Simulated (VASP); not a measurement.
# Li3Au (Fm-3m) in VASP: notebook

Li3Au is run at these levels: PBEsol+D3(BJ), LDA, PBEsol; tasks: single point.

Program: VASP 6.6.1. These are calculated values, not measurements. Logs are shortened: lines on timing, memory, paths and dates and some standing lists are left out, and cuts for length are marked.

### Step 1. The cell of the first run

The structure is cubic, space group Fm-3m (No. 225). The conventional cell has a = 6.046 Å, b = 6.046 Å, c = 6.046 Å, α = 90.00°, β = 90.00°, γ = 90.00°. Li (site symmetry -43m) has 10 Li at 2.62 to 3.02 Å and 4 Au at 2.62 Å within 3.5 Å. Li (site symmetry m-3m) has 8 Li at 2.62 Å and 6 Au at 3.02 Å within 3.5 Å. Within 3.5 Å of Au (site symmetry m-3m) lie 14 Li at 2.62 to 3.02 Å.

### Step 2. Single point, PBEsol+D3(BJ)

The input, INCAR:

```
  PREC = Accurate
  ENCUT = 520
  EDIFF = 1E-6
  ISMEAR = 1
  SIGMA = 0.1
  LREAL = False
  LASPH = True
  NELM = 60
  ALGO = Normal
  ISIF = 2
  LWAVE = False
  LCHARG = False
  GGA = PS
  IVDW = 12
  NBANDS = 18
```

The input, KPOINTS:

```
Automatic mesh
0
Gamma
  6 6 6
```

The input, POSCAR:

```
Li3Au
1.0
    4.2749941191      0.0000000000      0.0000000000
    2.1374970596      3.7022535082      0.0000000000
    2.1374970596      1.2340845027      3.4905180817
Li Au
3 1
Direct
    0.2500000000      0.2500000000      0.2500000000
    0.7500000000      0.7500000000      0.7500000000
    0.5000000000      0.5000000000      0.5000000000
    0.0000000000      0.0000000000      0.0000000000
```

Potentials or basis: VASP PAW PBE potentials, release 64 (Li_sv, Au).

Started as:

```console
> cat potpaw_PBE.64/Li_sv/POTCAR potpaw_PBE.64/Au/POTCAR > POTCAR
> mpirun -np 1 vasp_std > vasp.out
```

OUTCAR:

```text
PREC = Accurate
   ENCUT = 520
   EDIFF = 1E-6
   ISMEAR = 1
   LREAL = False
   LASPH = True
   NELM = 60
   ISIF = 2
   GGA = PS
   IVDW = 12
 IVDW          = 12

 ion  position               nearest neighbor table
   1  0.250  0.250  0.250-   4 2.62   4 2.62   4 2.62   4 2.62
   2  0.750  0.750  0.750-   4 2.62   4 2.62   4 2.62   4 2.62
   3  0.500  0.500  0.500-   4 3.02   4 3.02   4 3.02   4 3.02   4 3.02   4 3.02
   4  0.000  0.000  0.000-   2 2.62   1 2.62   2 2.62   1 2.62   1 2.62   2 2.62   1 2.62   2 2.62
                             3 3.02   3 3.02   3 3.02   3 3.02   3 3.02   3 3.02

  LATTYP: Found a face centered cubic cell.
 ALAT       =     6.0457546624

  Lattice vectors:

 A1 = (   4.2749941191,   0.0000000000,   0.0000000000)
 A2 = (   2.1374970596,   3.7022535082,   0.0000000000)
 A3 = (   2.1374970596,   1.2340845027,   3.4905180817)

Analysis of symmetry for initial positions (statically):
=====================================================================
 Subroutine PRICEL returns:
 Original cell was already a primitive cell.

 Routine SETGRP: Setting up the symmetry group for a
 face centered cubic supercell.

 Subroutine GETGRP returns: Found 48 space group operations
 (whereof 48 operations were pure point group operations)
 out of a pool of 48 trial point group operations.

The static configuration has the point symmetry O_h .

Analysis of symmetry for dynamics (positions and initial velocities):
=====================================================================
 Subroutine PRICEL returns:
 Original cell was already a primitive cell.

 Routine SETGRP: Setting up the symmetry group for a
 face centered cubic supercell.

 Subroutine GETGRP returns: Found 48 space group operations
 (whereof 48 operations were pure point group operations)
 out of a pool of 48 trial point group operations.

The dynamic configuration has the point symmetry O_h .

 Subroutine INISYM returns: Found 48 space group operations
 (whereof 48 operations are pure point group operations),
 and found     1 'primitive' translations

----------------------------------------------------------------------------------------

                                     Primitive cell

  volume of cell :      55.2448

  direct lattice vectors                    reciprocal lattice vectors
     4.274994119  0.000000000  0.000000000     0.233918450 -0.135052880 -0.095496808
     2.137497060  3.702253508  0.000000000     0.000000000  0.270105761 -0.095496808
[... 82 lines left out ...]
   EDIFFG = 0.1E-04   stopping-criterion for IOM
   NSW    =      0    number of steps for IOM
   IBRION =     -1    ionic relax: 0-MD 1-quasi-New 2-CG
   NFREE  =      0    steps in history (QN), initial steepest desc. (CG)
   ISIF   =      2    stress and relaxation
   ISYM   =      2    0-nonsym 1-usesym 2-fastsym
   POTIM  = 0.5000    time-step for ionic-motion
   TEBEG  =    0.0;   TEEND  =   0.0 temperature during run
   PSTRESS=    0.0 pullay stress
   NELECT =      20.0000    total number of electrons
   NUPDOWN=      -1.0000    fix difference up-down
   EMIN   =  10.00;   EMAX   =-10.00  energy-range for DOS
   EFERMI =   0.00;   METHOD = LEGACY
   ISMEAR =     1;   SIGMA  =   0.10  broadening in eV -4-tet -1-fermi 0-gaus
   EFERMI_NEDOS =   21; number of points for ismear=-14 and -15
   IALGO  =     38    algorithm
   IMIX   =      4    mixing-type and parameters
     AMIX     =   0.40;   BMIX     =  1.00
     AMIX_MAG =   1.60;   BMIX_MAG =  1.00
  volume/ion in A,a.u.               =      13.81        93.20
  Fermi-wavevector in a.u.,A,eV,Ry     =   1.166776  2.204888 18.522525  1.361367
  Thomas-Fermi vector in A             =   2.303285
   LORBIT       =      0    0 simple, 1 ext, 2 COOP (PROOUT), +10 PAW based schemes
   GGA     = PS    functional components
   LHFCALC =     F    Hartree Fock is set to
   AEXX    =    0.0000 exact exchange contribution
   IVDW    =    12    specifies the selected vdW correction
   LEPSILON=     F    determine dielectric tensor
   LRPA    =     F    only Hartree local field effects (RPA)
 non-spin polarized calculation
 Methfessel and Paxton  Order N= 1 SIGMA  =   0.10
  energy-cutoff  :      520.00
  volume of cell :       55.24
 maximum number of plane-waves:      1524
   NGX = 15   NGY = 15   NGZ = 15

 number of electron      19.9999998 magnetization

 Free energy of the ion-electron system (eV)
  ---------------------------------------------------
  ext. energy  EPLUGINS =         0.00000000
  ---------------------------------------------------
  free energy    TOTEN  =       -11.20343813 eV

  energy without entropy =      -11.19928034  energy(sigma->0) =      -11.20205220

 E-fermi :   4.4811     XC(G=0):  -9.6862

 val. band max:        4.4386641482   @ k =  -0.3333   0.5000   0.1667
 cond. band min:       4.4868056499   @ k =   0.5000   0.3333   0.0000
 fundamental gap:      0.0481415017
 Fermi energy:         4.4811175280

 k-point     1 :       0.0000    0.0000    0.0000
  band No.  band energies     occupation
      1     -41.1656      2.00000
      2     -40.6086      2.00000
      3     -40.5869      2.00000
      4      -1.9975      2.00000
      5      -0.4554      2.00000
      6      -0.4554      2.00000
[... 313 lines left out ...]
      5      -0.3125      2.00000
      6      -0.0467      2.00000
[... 10 lines left out ...]
     17      15.8887      0.00000
     18      16.6358      0.00000

------------------------ aborting loop because EDIFF is reached ----------------------------------------

 Edisp (eV)   -1.27578

 E8    (eV) :    -0.8354

  FORCE on cell =-STRESS in cart. coord.  units (eV):
  Direction    XX          YY          ZZ          XY          YZ          ZX
  --------------------------------------------------------------------------------------
  -------------------------------------------------------------------------------------
  Total      -0.04566    -0.04566    -0.04566    -0.00000     0.00000    -0.00000
  in kB      -1.32415    -1.32415    -1.32415    -0.00000     0.00000    -0.00000
  external pressure =       -1.32 kB  Pullay stress =        0.00 kB

 VOLUME and BASIS-vectors are now :
 -----------------------------------------------------------------------------
  energy-cutoff  :      520.00
  volume of cell :       55.24
      direct lattice vectors                 reciprocal lattice vectors
     4.274994119  0.000000000  0.000000000     0.233918450 -0.135052880 -0.095496808
     2.137497060  3.702253508  0.000000000     0.000000000  0.270105761 -0.095496808
     2.137497060  1.234084503  3.490518082     0.000000000  0.000000000  0.286490423

 POSITION                                       TOTAL-FORCE (eV/Angst)
 -----------------------------------------------------------------------------------
      2.13750      1.23408      0.87263        -0.000000      0.000000      0.000000
      6.41249      3.70225      2.61789         0.000000     -0.000000     -0.000000
      4.27499      2.46817      1.74526        -0.000000     -0.000000     -0.000000
      0.00000      0.00000      0.00000        -0.000000     -0.000000     -0.000000
 -----------------------------------------------------------------------------------
    total drift:                                0.000000      0.000000     -0.000000

  FREE ENERGIE OF THE ION-ELECTRON SYSTEM (eV)
  ---------------------------------------------------
  free  energy   TOTEN  =       -12.4792196338 eV

  energy  without entropy=      -12.4750618441  energy(sigma->0) =      -12.47783370
```

stdout:

```text
POSCAR found type information on POSCAR LiAu
 POSCAR found :  2 types and       4 ions
 scaLAPACK will be used
 -----------------------------------------------------------------------------
|                                                                             |
|                                                                             |
|     You enforced a specific xc type in the INCAR file but a different       |
|     I HOPE YOU KNOW WHAT YOU ARE DOING!                                     |
|                                                                             |
 -----------------------------------------------------------------------------

 LDA part: xc-table for (Slater+PW92), standard interpolation
 POSCAR, INCAR and KPOINTS ok, starting setup
 FFT: planning ... GRIDC
 FFT: planning ... GRID_SOFT
 FFT: planning ... GRID
 WAVECAR not read
 entering main loop
```

Run time: 18 s. Hardware: 1 thread of Intel Xeon 8259CL, shared host; peak memory 0.19 GiB.

Results:

```
Free energy                : -12.4792 eV
Band gap on the k mesh     : zero (bands 10 and 11 overlap by 4.83 eV)
Dispersion energy per atom : -0.319 eV
```

Caveat: the cutoff is under 1.25 times the usual one of these potentials, so pressure, stress and relaxed cells hold a basis-set (Pulay) error; the PAW data sets were made with another functional, which shifts forces and pressure a little; spin-orbit coupling is left out, which moves the levels of the heavy elements.

### Step 3. Single point, LDA

This run uses another cell than the first one, of 14.18 Å³/atom.

The input, INCAR:

```
SYSTEM = Li3Au
ALGO = Normal
EDIFF = 1E-6
ENCUT = 520
GGA = CA
ISIF = 2
ISMEAR = 1
LASPH = .True.
LCHARG = .False.
LREAL = .False.
LWAVE = .False.
NBANDS = 18
NELM = 60
PREC = Accurate
SIGMA = 0.1
```

The input, KPOINTS:

```
k-points
0
Gamma
  6 6 6
  0 0 0
```

The input, POSCAR:

```
Li3Au
1.0
    4.3129296468      0.0000000000      0.0000000000
    2.1564648234      3.7351066389      0.0000000000
    2.1564648234      1.2450355463      3.5214923104
Li Au
3 1
Direct
    0.2500000000      0.2500000000      0.2500000000
    0.7500000000      0.7500000000      0.7500000000
    0.5000000000      0.5000000000      0.5000000000
    0.0000000000      0.0000000000      0.0000000000
```

Potentials or basis: VASP PAW LDA potentials, release 64 (Li_sv, Au).

Started as:

```console
> cat potpaw_LDA.64/Li_sv/POTCAR potpaw_LDA.64/Au/POTCAR > POTCAR
> mpirun -np 1 vasp_std > vasp.out
```

It took 17 s on 1 thread of Intel Xeon 8259CL, shared host; peak memory 0.16 GiB.

It converged, with:

- Free energy: -12.1590 eV
- Band gap on the k mesh: zero (bands 10 and 11 overlap by 4.73 eV)

Levels at points of the mesh, in eV from the Fermi level:
| k point | band 8 | band 9 | band 10 | band 11 | band 12 | band 13 |
| --- | --- | --- | --- | --- | --- | --- |
| (0.00, 0.00, 0.00) | -4.43 | -4.43 | 4.05 | 4.05 | 4.05 | 6.12 |
| (0.50, 0.00, 0.00) | -4.31 | -3.84 | -2.26 | 2.99 | 2.99 | 4.67 |
| (0.50, 0.50, 0.00) | -4.25 | -3.33 | -1.50 | -0.17 | -0.17 | 4.28 |

Caveat: the cutoff is under 1.25 times the usual one of these potentials, so pressure, stress and relaxed cells hold a basis-set (Pulay) error; spin-orbit coupling is left out, which moves the levels of the heavy elements.

### Step 4. Single point, PBEsol

This run uses another cell than the first one, of 15.02 Å³/atom.

The input, INCAR:

```
SYSTEM = Li3Au
PREC = Accurate ; ENCUT = 520
EDIFF = 1E-7 ; ISMEAR = 1
SIGMA = 0.1 ; LREAL = .FALSE.
LASPH = .TRUE. ; NELM = 100
ALGO = Normal ; ISIF = 2
LWAVE = .FALSE. ; LCHARG = .TRUE.
GGA = PS ; LELF = .TRUE.
LVHAR = .TRUE. ; NBANDS = 18
```

The input, KPOINTS:

```
Automatic mesh
0
G
  6 6 6
  0 0 0
```

The input, POSCAR:

```
Li3Au
1.0
    4.3965454660      0.0000000000      0.0000000000
    2.1982727330      3.8075200624      0.0000000000
    2.1982727330      1.2691733541      3.5897643408
Li Au
3 1
Direct
    0.2500000000      0.2500000000      0.2500000000
    0.7500000000      0.7500000000      0.7500000000
    0.5000000000      0.5000000000      0.5000000000
    0.0000000000      0.0000000000      0.0000000000
```

Potentials or basis: VASP PAW PBE potentials, release 64 (Li_sv, Au).

Started as:

```console
> cat potpaw_PBE.64/Li_sv/POTCAR potpaw_PBE.64/Au/POTCAR > POTCAR
> mpirun -np 1 vasp_std > vasp.out
```

It took 38 s on 1 thread of Intel Xeon 8259CL, shared host; peak memory 0.2 GiB.

It converged, with:

| Property | Result |
| --- | --- |
| Free energy | -11.2581 eV |
| Band gap on the k mesh | zero (bands 10 and 11 overlap by 4.63 eV) |

Levels at points of the mesh, in eV from the Fermi level:
```
           k point  band 7  band 8  band 9  band 10  band 11  band 12  band 13  band 14
(0.00, 0.00, 0.00)   -4.68   -4.28   -4.28     3.96     3.96     3.96     5.89     5.89
(0.50, 0.00, 0.00)   -4.17   -4.17   -3.75    -2.23     2.95     2.95     4.51     4.51
(0.50, 0.50, 0.00)   -4.17   -4.12   -3.27    -1.48    -0.08    -0.08     3.94     6.43
```

Caveat: the cutoff is under 1.25 times the usual one of these potentials, so pressure, stress and relaxed cells hold a basis-set (Pulay) error; the PAW data sets were made with another functional, which shifts forces and pressure a little; spin-orbit coupling is left out, which moves the levels of the heavy elements.

### Step 5. The runs side by side

```csv
level,potentials or basis,cell,gap on the mesh (eV)
PBEsol+D3(BJ),"VASP PAW PBE potentials, release 64 (Li_sv, Au)","a = 4.275 Å, angles 60.0°, 4 atoms",none
LDA,"VASP PAW LDA potentials, release 64 (Li_sv, Au)","a = 4.313 Å, angles 60.0°, 4 atoms",none
PBEsol,"VASP PAW PBE potentials, release 64 (Li_sv, Au)","a = 4.397 Å, angles 60.0°, 4 atoms",none
```

Alike in all rows: task single point; no spin polarisation; k mesh 6 × 6 × 6; cutoff (eV) 520; smearing methfessel-paxton 0.1 eV.

Caveats: the cutoff is under 1.25 times the usual one of these potentials, so pressure, stress and relaxed cells hold a basis-set (Pulay) error; spin-orbit coupling is left out, which moves the levels of the heavy elements; the PAW data sets were made with another functional, which shifts forces and pressure a little (at least some runs).

Total energies depend on the potentials used, so only differences within one code and one set of settings carry meaning.
